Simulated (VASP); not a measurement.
# MoS2 (P6_3/mmc) in VASP: further runs

MoS2 is run at these levels: PBEsol; tasks: single point.

Program: VASP 6.6.1. These are calculated values, not measurements. Logs are shortened: lines on timing, memory, paths and dates and some standing lists are left out, and cuts for length are marked.

### 1 The cell of the first run

Symmetry: P6_3/mmc, No. 194, hexagonal system. The conventional cell has a = 3.011 Å, b = 3.011 Å, c = 12.046 Å, α = 90.00°, β = 90.00°, γ = 120.00°. Within 3.0 Å of Mo (site symmetry -6m2) lie 6 S at 2.29 Å. Within 3.0 Å of S (site symmetry 3m) lie 3 Mo at 2.29 Å and 1 S at 2.99 Å.

### 2 Single point, PBEsol (volume 15.759 Å^3 an atom, c/a of the conventional cell 4.0012)

INCAR reads:

```
SYSTEM = MoS2
PREC = Accurate
ENCUT = 520
EDIFF = 1E-6
ISMEAR = 1
SIGMA = 0.132
LREAL = .FALSE.
LASPH = .TRUE.
NELM = 100
ALGO = Normal
ISIF = 2
LWAVE = .FALSE.
LCHARG = .TRUE.
GGA = PS
LELF = .TRUE.
LVHAR = .TRUE.
NBANDS = 35
```

KPOINTS reads:

```
regular mesh
0
G
  12 12 4
  0 0 0
```

POSCAR reads:

```
MoS2
1.0
    3.0106066148      0.0000000000      0.0000000000
   -1.5053033074      2.6072618092      0.0000000000
    0.0000000000      0.0000000000     12.0459554085
Mo S
2 4
Direct
    0.3333333333      0.6666666667      0.2500000000
    0.6666666667      0.3333333333      0.7500000000
    0.3333333333      0.6666666667      0.6259932117
    0.6666666667      0.3333333333      0.1259932117
    0.3333333333      0.6666666667      0.8740067883
    0.6666666667      0.3333333333      0.3740067883
```

Potentials or basis: VASP PAW PBE potentials, release 64 (Mo_sv, S).

Started as:

```bash
$ cat potpaw_PBE.64/Mo_sv/POTCAR potpaw_PBE.64/S/POTCAR > POTCAR
$ mpirun -np 1 vasp_std > vasp.out
```

OUTCAR:

```text
SYSTEM = MoS2
   PREC = Accurate
   ENCUT = 520
   EDIFF = 1E-6
   ISMEAR = 1
   LREAL = .FALSE.
   LASPH = .TRUE.
   NELM = 100
   ISIF = 2
   GGA = PS

 ion  position               nearest neighbor table
   1  0.333  0.667  0.250-   4 2.29   6 2.29   4 2.29   6 2.29   4 2.29   6 2.29
   2  0.667  0.333  0.750-   3 2.29   5 2.29   3 2.29   5 2.29   3 2.29   5 2.29
   3  0.333  0.667  0.626-   2 2.29   2 2.29   2 2.29
   4  0.667  0.333  0.126-   1 2.29   1 2.29   1 2.29
   5  0.333  0.667  0.874-   2 2.29   2 2.29   2 2.29
   6  0.667  0.333  0.374-   1 2.29   1 2.29   1 2.29

  LATTYP: Found a hexagonal cell.
 ALAT       =     3.0106066148
 C/A-ratio  =     4.0011721722

  Lattice vectors:

 A1 = (   3.0106066148,   0.0000000000,   0.0000000000)
 A2 = (  -1.5053033074,   2.6072618092,   0.0000000000)
 A3 = (   0.0000000000,   0.0000000000,  12.0459554085)

Analysis of symmetry for initial positions (statically):
=====================================================================
 Subroutine PRICEL returns:
 Original cell was already a primitive cell.

 Routine SETGRP: Setting up the symmetry group for a
 hexagonal supercell.

 Subroutine GETGRP returns: Found 24 space group operations
 (whereof 12 operations were pure point group operations)
 out of a pool of 24 trial point group operations.

The static configuration has the point symmetry D_3d.
 The point group associated with its full space group is D_6h.

Analysis of symmetry for dynamics (positions and initial velocities):
=====================================================================
 Subroutine PRICEL returns:
 Original cell was already a primitive cell.

 Routine SETGRP: Setting up the symmetry group for a
 hexagonal supercell.

 Subroutine GETGRP returns: Found 24 space group operations
 (whereof 12 operations were pure point group operations)
 out of a pool of 24 trial point group operations.

The dynamic configuration has the point symmetry D_3d.
 The point group associated with its full space group is D_6h.

 Subroutine INISYM returns: Found 24 space group operations
 (whereof 12 operations are pure point group operations),
 and found     1 'primitive' translations

----------------------------------------------------------------------------------------

                                     Primitive cell

  volume of cell :      94.5540

[... 94 lines left out ...]
   ENCUT  =  520.0 eV  38.22 Ry    6.18 a.u.   5.60  5.60 22.40*2*pi/ulx,y,z
   NELM   =    100;   NELMIN=  2; NELMDL= -5     # of ELM steps
   EDIFF  = 0.1E-05   stopping-criterion for ELM
   LREAL  =      F    real-space projection
   EDIFFG = 0.1E-04   stopping-criterion for IOM
   NSW    =      0    number of steps for IOM
   IBRION =     -1    ionic relax: 0-MD 1-quasi-New 2-CG
   NFREE  =      0    steps in history (QN), initial steepest desc. (CG)
   ISIF   =      2    stress and relaxation
   ISYM   =      2    0-nonsym 1-usesym 2-fastsym
   POTIM  = 0.5000    time-step for ionic-motion
   TEBEG  =    0.0;   TEEND  =   0.0 temperature during run
   PSTRESS=    0.0 pullay stress
   NELECT =      52.0000    total number of electrons
   NUPDOWN=      -1.0000    fix difference up-down
   EMIN   =  10.00;   EMAX   =-10.00  energy-range for DOS
   EFERMI =   0.00;   METHOD = LEGACY
   ISMEAR =     1;   SIGMA  =   0.13  broadening in eV -4-tet -1-fermi 0-gaus
   EFERMI_NEDOS =   21; number of points for ismear=-14 and -15
   IALGO  =     38    algorithm
   IMIX   =      4    mixing-type and parameters
     AMIX     =   0.40;   BMIX     =  1.00
     AMIX_MAG =   1.60;   BMIX_MAG =  1.00
  volume/ion in A,a.u.               =      15.76       106.35
  Fermi-wavevector in a.u.,A,eV,Ry     =   1.341269  2.534631 24.476926  1.799003
  Thomas-Fermi vector in A             =   2.469516
   LORBIT       =      0    0 simple, 1 ext, 2 COOP (PROOUT), +10 PAW based schemes
   GGA     = PS    functional components
   LHFCALC =     F    Hartree Fock is set to
   AEXX    =    0.0000 exact exchange contribution
   IVDW    =     0    specifies the selected vdW correction
   LEPSILON=     F    determine dielectric tensor
   LRPA    =     F    only Hartree local field effects (RPA)
 non-spin polarized calculation
 Methfessel and Paxton  Order N= 1 SIGMA  =   0.13
  energy-cutoff  :      520.00
  volume of cell :       94.55
 maximum number of plane-waves:      2589
 NGX is ok and might be reduce to    24
   NGX = 11   NGY = 11   NGZ = 45

 number of electron      52.0000004 magnetization

 Free energy of the ion-electron system (eV)
  ---------------------------------------------------
  ext. energy  EPLUGINS =         0.00000000
  ---------------------------------------------------
  free energy    TOTEN  =       -45.97121857 eV

  energy without entropy =      -45.97131988  energy(sigma->0) =      -45.97125234

 E-fermi :   9.1697     XC(G=0): -11.5663

 val. band max:        9.1052296632   @ k =   0.0000   0.0000   0.0000
 cond. band min:       9.9959001141   @ k =   0.1667   0.1667   0.0000
 fundamental gap:      0.8906704509
 Fermi energy:         9.1697465888

 k-point     1 :       0.0000    0.0000    0.0000
  band No.  band energies     occupation
      1     -52.2066      2.00000
      2     -52.2066      2.00000
      3     -26.5805      2.00000
      4     -26.5803      2.00000
      5     -26.1211      2.00000
      6     -26.1211      2.00000
[... 901 lines left out ...]
     34      13.4280      0.00000
     35      15.9426      0.00000

 [... further k-points ...]
[... 5 lines left out ...]
  --------------------------------------------------------------------------------------
  -------------------------------------------------------------------------------------
  Total       14.7994911     14.7994911     16.1520240      0.0000000      0.0000000      0.0000000
  in kB      250.7710852    250.7710852    273.6891793      0.0000000      0.0000000      0.0000000
  external PRESSURE =     258.4104499 kB  Pullay stress =       0.0000000 kB

 VOLUME and BASIS-vectors are now :
 -----------------------------------------------------------------------------
  energy-cutoff  :      520.00
  volume of cell :       94.55
      direct lattice vectors                 reciprocal lattice vectors
     3.010606615  0.000000000  0.000000000     0.332158973  0.191772072  0.000000000
    -1.505303307  2.607261809  0.000000000     0.000000000  0.383544144  0.000000000
     0.000000000  0.000000000 12.045955408     0.000000000  0.000000000  0.083015416

 POSITION                                       TOTAL-FORCE (eV/Angst)
 -----------------------------------------------------------------------------------
     -0.00000      1.73817      3.01149         0.000000     -0.000000      0.000000
      1.50530      0.86909      9.03447        -0.000000      0.000000      0.000000
     -0.00000      1.73817      7.54069        -0.000000      0.000000     -2.581296
      1.50530      0.86909      1.51771         0.000000     -0.000000     -2.581296
     -0.00000      1.73817     10.52825        -0.000000      0.000000      2.581296
      1.50530      0.86909      4.50527         0.000000     -0.000000      2.581296
 -----------------------------------------------------------------------------------
    total drift:                               -0.000000      0.000000     -0.000000

  FREE ENERGIE OF THE ION-ELECTRON SYSTEM (eV)
  ---------------------------------------------------
  free  energy   TOTEN  =       -45.9712185664 eV

  energy  without entropy=      -45.9713198801  energy(sigma->0) =      -45.97125234
```

stdout:

```text
POSCAR found type information on POSCAR MoS
 POSCAR found :  2 types and       6 ions
 scaLAPACK will be used
 -----------------------------------------------------------------------------
|                                                                             |
|                                                                             |
|     You enforced a specific xc type in the INCAR file but a different       |
|     I HOPE YOU KNOW WHAT YOU ARE DOING!                                     |
|                                                                             |
 -----------------------------------------------------------------------------

 LDA part: xc-table for (Slater+PW92), standard interpolation
 POSCAR, INCAR and KPOINTS ok, starting setup
 FFT: planning ... GRIDC
 FFT: planning ... GRID_SOFT
 FFT: planning ... GRID
 WAVECAR not read
 entering main loop
```

Run time: 72 s. Hardware: 1 thread of Intel Xeon 6975P-C (Granite Rapids), shared host; peak memory 0.3 GiB.

What came out:

```yaml
Free_energy: -45.9712 eV
Pressure: 25.8 GPa
Largest_force: 2.581 eV/Å
Band_gap_on_the_k_mesh: 0.89 eV, indirect (least direct gap 2.06 eV)
```

Forces in eV/Å, atoms in the order of the input:
```
Mo   0.000  0.000  0.000
Mo   0.000  0.000  0.000
S    0.000  0.000 -2.581
S    0.000  0.000 -2.581
S    0.000  0.000  2.581
S    0.000  0.000  2.581
```

Caveat: the PAW data sets were made with another functional, which shifts forces and pressure a little; this functional lacks dispersion, which binds the layers, so the pressure and a relaxed spacing across them are unreliable.

### 3 Single point, PBEsol (volume 15.759 Å^3 an atom, c/a of the conventional cell 4.6282)

INCAR reads:

```
  PREC = Accurate
  ENCUT = 520
  EDIFF = 1E-7
  ISMEAR = 1
  SIGMA = 0.146
  LREAL = False
  LASPH = True
  NELM = 80
  ALGO = Normal
  ISIF = 2
  LWAVE = False
  LCHARG = False
  GGA = PS
  NBANDS = 35
```

KPOINTS reads:

```
regular mesh
0
Gamma
  12 12 4
```

Edit POSCAR of step 2 so:

```diff
@@ -2,5 +2,5 @@
 1.0
-    3.0106066148      0.0000000000      0.0000000000
-   -1.5053033074      2.6072618092      0.0000000000
-    0.0000000000      0.0000000000     12.0459554085
+    2.8679993731      0.0000000000      0.0000000000
+   -1.4339996866      2.4837603152      0.0000000000
+    0.0000000000      0.0000000000     13.2736746987
 Mo S
```

Potentials or basis: VASP PAW PBE potentials, release 64 (Mo_sv, S).

Started as:

```bash
$ cat potpaw_PBE.64/Mo_sv/POTCAR potpaw_PBE.64/S/POTCAR > POTCAR
$ mpirun -np 1 vasp_std > vasp.out
```

It took 89 s on 1 thread of Intel Xeon 6975P-C (Granite Rapids), shared host; peak memory 0.31 GiB.

The run converged. Its results:

```
Free energy            : -45.1969 eV
Pressure               : 24.5 GPa
Largest force          : 0.425 eV/Å
Band gap on the k mesh : 1.01 eV, indirect (least direct gap 1.63 eV)
```

Forces on the atoms (eV/Å):
```
Mo   0.000  0.000  0.000
Mo   0.000  0.000  0.000
S    0.000  0.000 -0.425
S    0.000  0.000 -0.425
S    0.000  0.000  0.425
S    0.000  0.000  0.425
```

Stress tensor (GPa, compression positive):
```
34.48  0.00  0.00
 0.00 34.48  0.00
 0.00  0.00  4.43
```

Levels at points of the mesh, in eV from the valence-band top:
| k point | band 24 | band 25 | band 26 | band 27 | band 28 | band 29 |
| --- | --- | --- | --- | --- | --- | --- |
| (0.00, 0.00, 0.00) | -0.61 | -0.60 | -0.60 | 3.75 | 3.75 | 3.76 |
| (0.50, 0.00, 0.00) | -0.85 | -0.17 | -0.06 | 2.98 | 3.44 | 3.60 |
| (0.00, 0.00, 0.50) | -0.60 | -0.60 | -0.60 | 3.75 | 3.75 | 3.75 |
| (0.50, 0.00, 0.50) | -0.92 | -0.12 | -0.12 | 3.20 | 3.20 | 3.72 |

Caveat: the PAW data sets were made with another functional, which shifts forces and pressure a little; this functional lacks dispersion, which binds the layers, so the pressure and a relaxed spacing across them are unreliable. A k mesh can miss the band edges.

### 4 Single point, PBEsol (volume 19.627 Å^3 an atom, c/a of the conventional cell 4.3033)

INCAR reads:

```
SYSTEM = MoS2
PREC = Accurate
ENCUT = 520
EDIFF = 1E-6
ISMEAR = 1
SIGMA = 0.162
LREAL = .FALSE.
LASPH = .TRUE.
NELM = 60
ALGO = Normal
ISIF = 2
LWAVE = .FALSE.
LCHARG = .TRUE.
GGA = PS
LELF = .TRUE.
LVHAR = .TRUE.
NBANDS = 35
```

KPOINTS reads:

```
Automatic mesh
0
G
  12 12 4
  0 0 0
```

Edit POSCAR of step 3 so:

```diff
@@ -2,5 +2,5 @@
 1.0
-    2.8679993731      0.0000000000      0.0000000000
-   -1.4339996866      2.4837603152      0.0000000000
-    0.0000000000      0.0000000000     13.2736746987
+    3.1614838859      0.0000000000      0.0000000000
+   -1.5807419430      2.7379253588      0.0000000000
+    0.0000000000      0.0000000000     13.6048136060
 Mo S
```

Started as:

```bash
$ cat potpaw_PBE.64/Mo_sv/POTCAR potpaw_PBE.64/S/POTCAR > POTCAR
$ mpirun -np 1 vasp_std > vasp.out
```

It took 2.1 min on 1 thread of AMD EPYC 9R45 (Zen 5), shared host; peak memory 0.32 GiB.

It converged, with:

| Item | Value |
| --- | --- |
| Free energy | -46.2621 eV |
| Pressure | -11.9 GPa |
| Largest force | 2.147 eV/Å |
| Band gap on the k mesh | 1.12 eV, indirect (least direct gap 1.86 eV) |

Forces in eV/Å, atoms in the order of the input:
```
Mo   0.000  0.000  0.000
Mo   0.000  0.000  0.000
S    0.000  0.000  2.147
S    0.000  0.000  2.147
S    0.000  0.000 -2.147
S    0.000  0.000 -2.147
```

Stress tensor (GPa, compression positive):
```
 -7.74   0.00   0.00
  0.00  -7.74   0.00
  0.00   0.00 -20.37
```

Levels at points of the mesh, in eV from the valence-band top:
| k point | band 22 | band 23 | band 24 | band 25 | band 26 | band 27 | band 28 | band 29 | band 30 | band 31 |
| --- | --- | --- | --- | --- | --- | --- | --- | --- | --- | --- |
| (0.00, 0.00, 0.00) | -1.08 | -1.06 | -1.06 | -0.93 | -0.14 | 2.59 | 2.59 | 2.62 | 2.62 | 2.64 |
| (0.50, 0.00, 0.00) | -2.23 | -0.82 | -0.82 | -0.75 | -0.66 | 2.29 | 2.30 | 2.44 | 2.69 | 3.11 |
| (0.00, 0.00, 0.50) | -1.07 | -1.07 | -1.07 | -0.38 | -0.38 | 2.61 | 2.61 | 2.61 | 2.61 | 2.65 |
| (0.50, 0.00, 0.50) | -2.29 | -0.82 | -0.82 | -0.71 | -0.71 | 2.29 | 2.29 | 2.57 | 2.57 | 3.40 |

Caveat: the PAW data sets were made with another functional, which shifts forces and pressure a little; this functional lacks dispersion, which binds the layers, so the pressure and a relaxed spacing across them are unreliable.

### 5 Single point, PBEsol (volume 19.627 Å^3 an atom, c/a of the conventional cell 4.0012)

INCAR reads:

```
PREC = Accurate
ENCUT = 520
EDIFF = 1E-6
ISMEAR = 1
SIGMA = 0.152
LREAL = F
LASPH = T
NELM = 60
ALGO = Normal
ISIF = 2
LWAVE = F
LCHARG = T
GGA = PS
LELF = T
LVHAR = T
NBANDS = 35
```

KPOINTS reads:

```
regular mesh
0
Gamma
  12 12 4
```

Edit POSCAR of step 4 so:

```diff
@@ -2,5 +2,5 @@
 1.0
-    3.1614838859      0.0000000000      0.0000000000
-   -1.5807419430      2.7379253588      0.0000000000
-    0.0000000000      0.0000000000     13.6048136060
+    3.2391353854      0.0000000000      0.0000000000
+   -1.6195676927      2.8051735301      0.0000000000
+    0.0000000000      0.0000000000     12.9603383660
 Mo S
```

Started as:

```bash
$ cat potpaw_PBE.64/Mo_sv/POTCAR potpaw_PBE.64/S/POTCAR > POTCAR
$ mpirun -np 1 vasp_std > vasp.out
```

Wall time 1.9 min (1 thread of AMD EPYC 9R45 (Zen 5), shared host); peak memory 0.3 GiB.

The run converged. Its results:

```yaml
Free_energy: -46.5080 eV
Pressure: -11.5 GPa
Largest_force: 1.349 eV/Å
Band_gap_on_the_k_mesh: 1.02 eV, indirect (least direct gap 1.54 eV)
```

Forces in eV/Å, atoms in the order of the input:
```
Mo   0.000  0.000  0.000
Mo   0.000  0.000  0.000
S    0.000  0.000  1.349
S    0.000  0.000  1.349
S    0.000  0.000 -1.349
S    0.000  0.000 -1.349
```

Stress tensor (GPa, compression positive):
```
-11.09   0.00   0.00
  0.00 -11.09   0.00
  0.00   0.00 -12.26
```

Levels at points of the mesh, in eV from the valence-band top:
| k point | band 23 | band 24 | band 25 | band 26 | band 27 | band 28 | band 29 | band 30 |
| --- | --- | --- | --- | --- | --- | --- | --- | --- |
| (0.00, 0.00, 0.00) | -1.80 | -1.23 | -0.85 | 0.00 | 2.13 | 2.13 | 2.15 | 2.15 |
| (0.50, 0.00, 0.00) | -1.45 | -1.32 | -1.12 | -1.04 | 1.63 | 1.66 | 2.00 | 2.19 |
| (0.00, 0.00, 0.50) | -1.82 | -1.82 | -0.23 | -0.23 | 2.13 | 2.13 | 2.13 | 2.13 |
| (0.50, 0.00, 0.50) | -1.39 | -1.39 | -1.08 | -1.08 | 1.64 | 1.64 | 2.10 | 2.10 |

Caveat: the PAW data sets were made with another functional, which shifts forces and pressure a little; this functional lacks dispersion, which binds the layers, so the pressure and a relaxed spacing across them are unreliable. A k mesh can miss the band edges.

(Continued in part 2 of 2.)
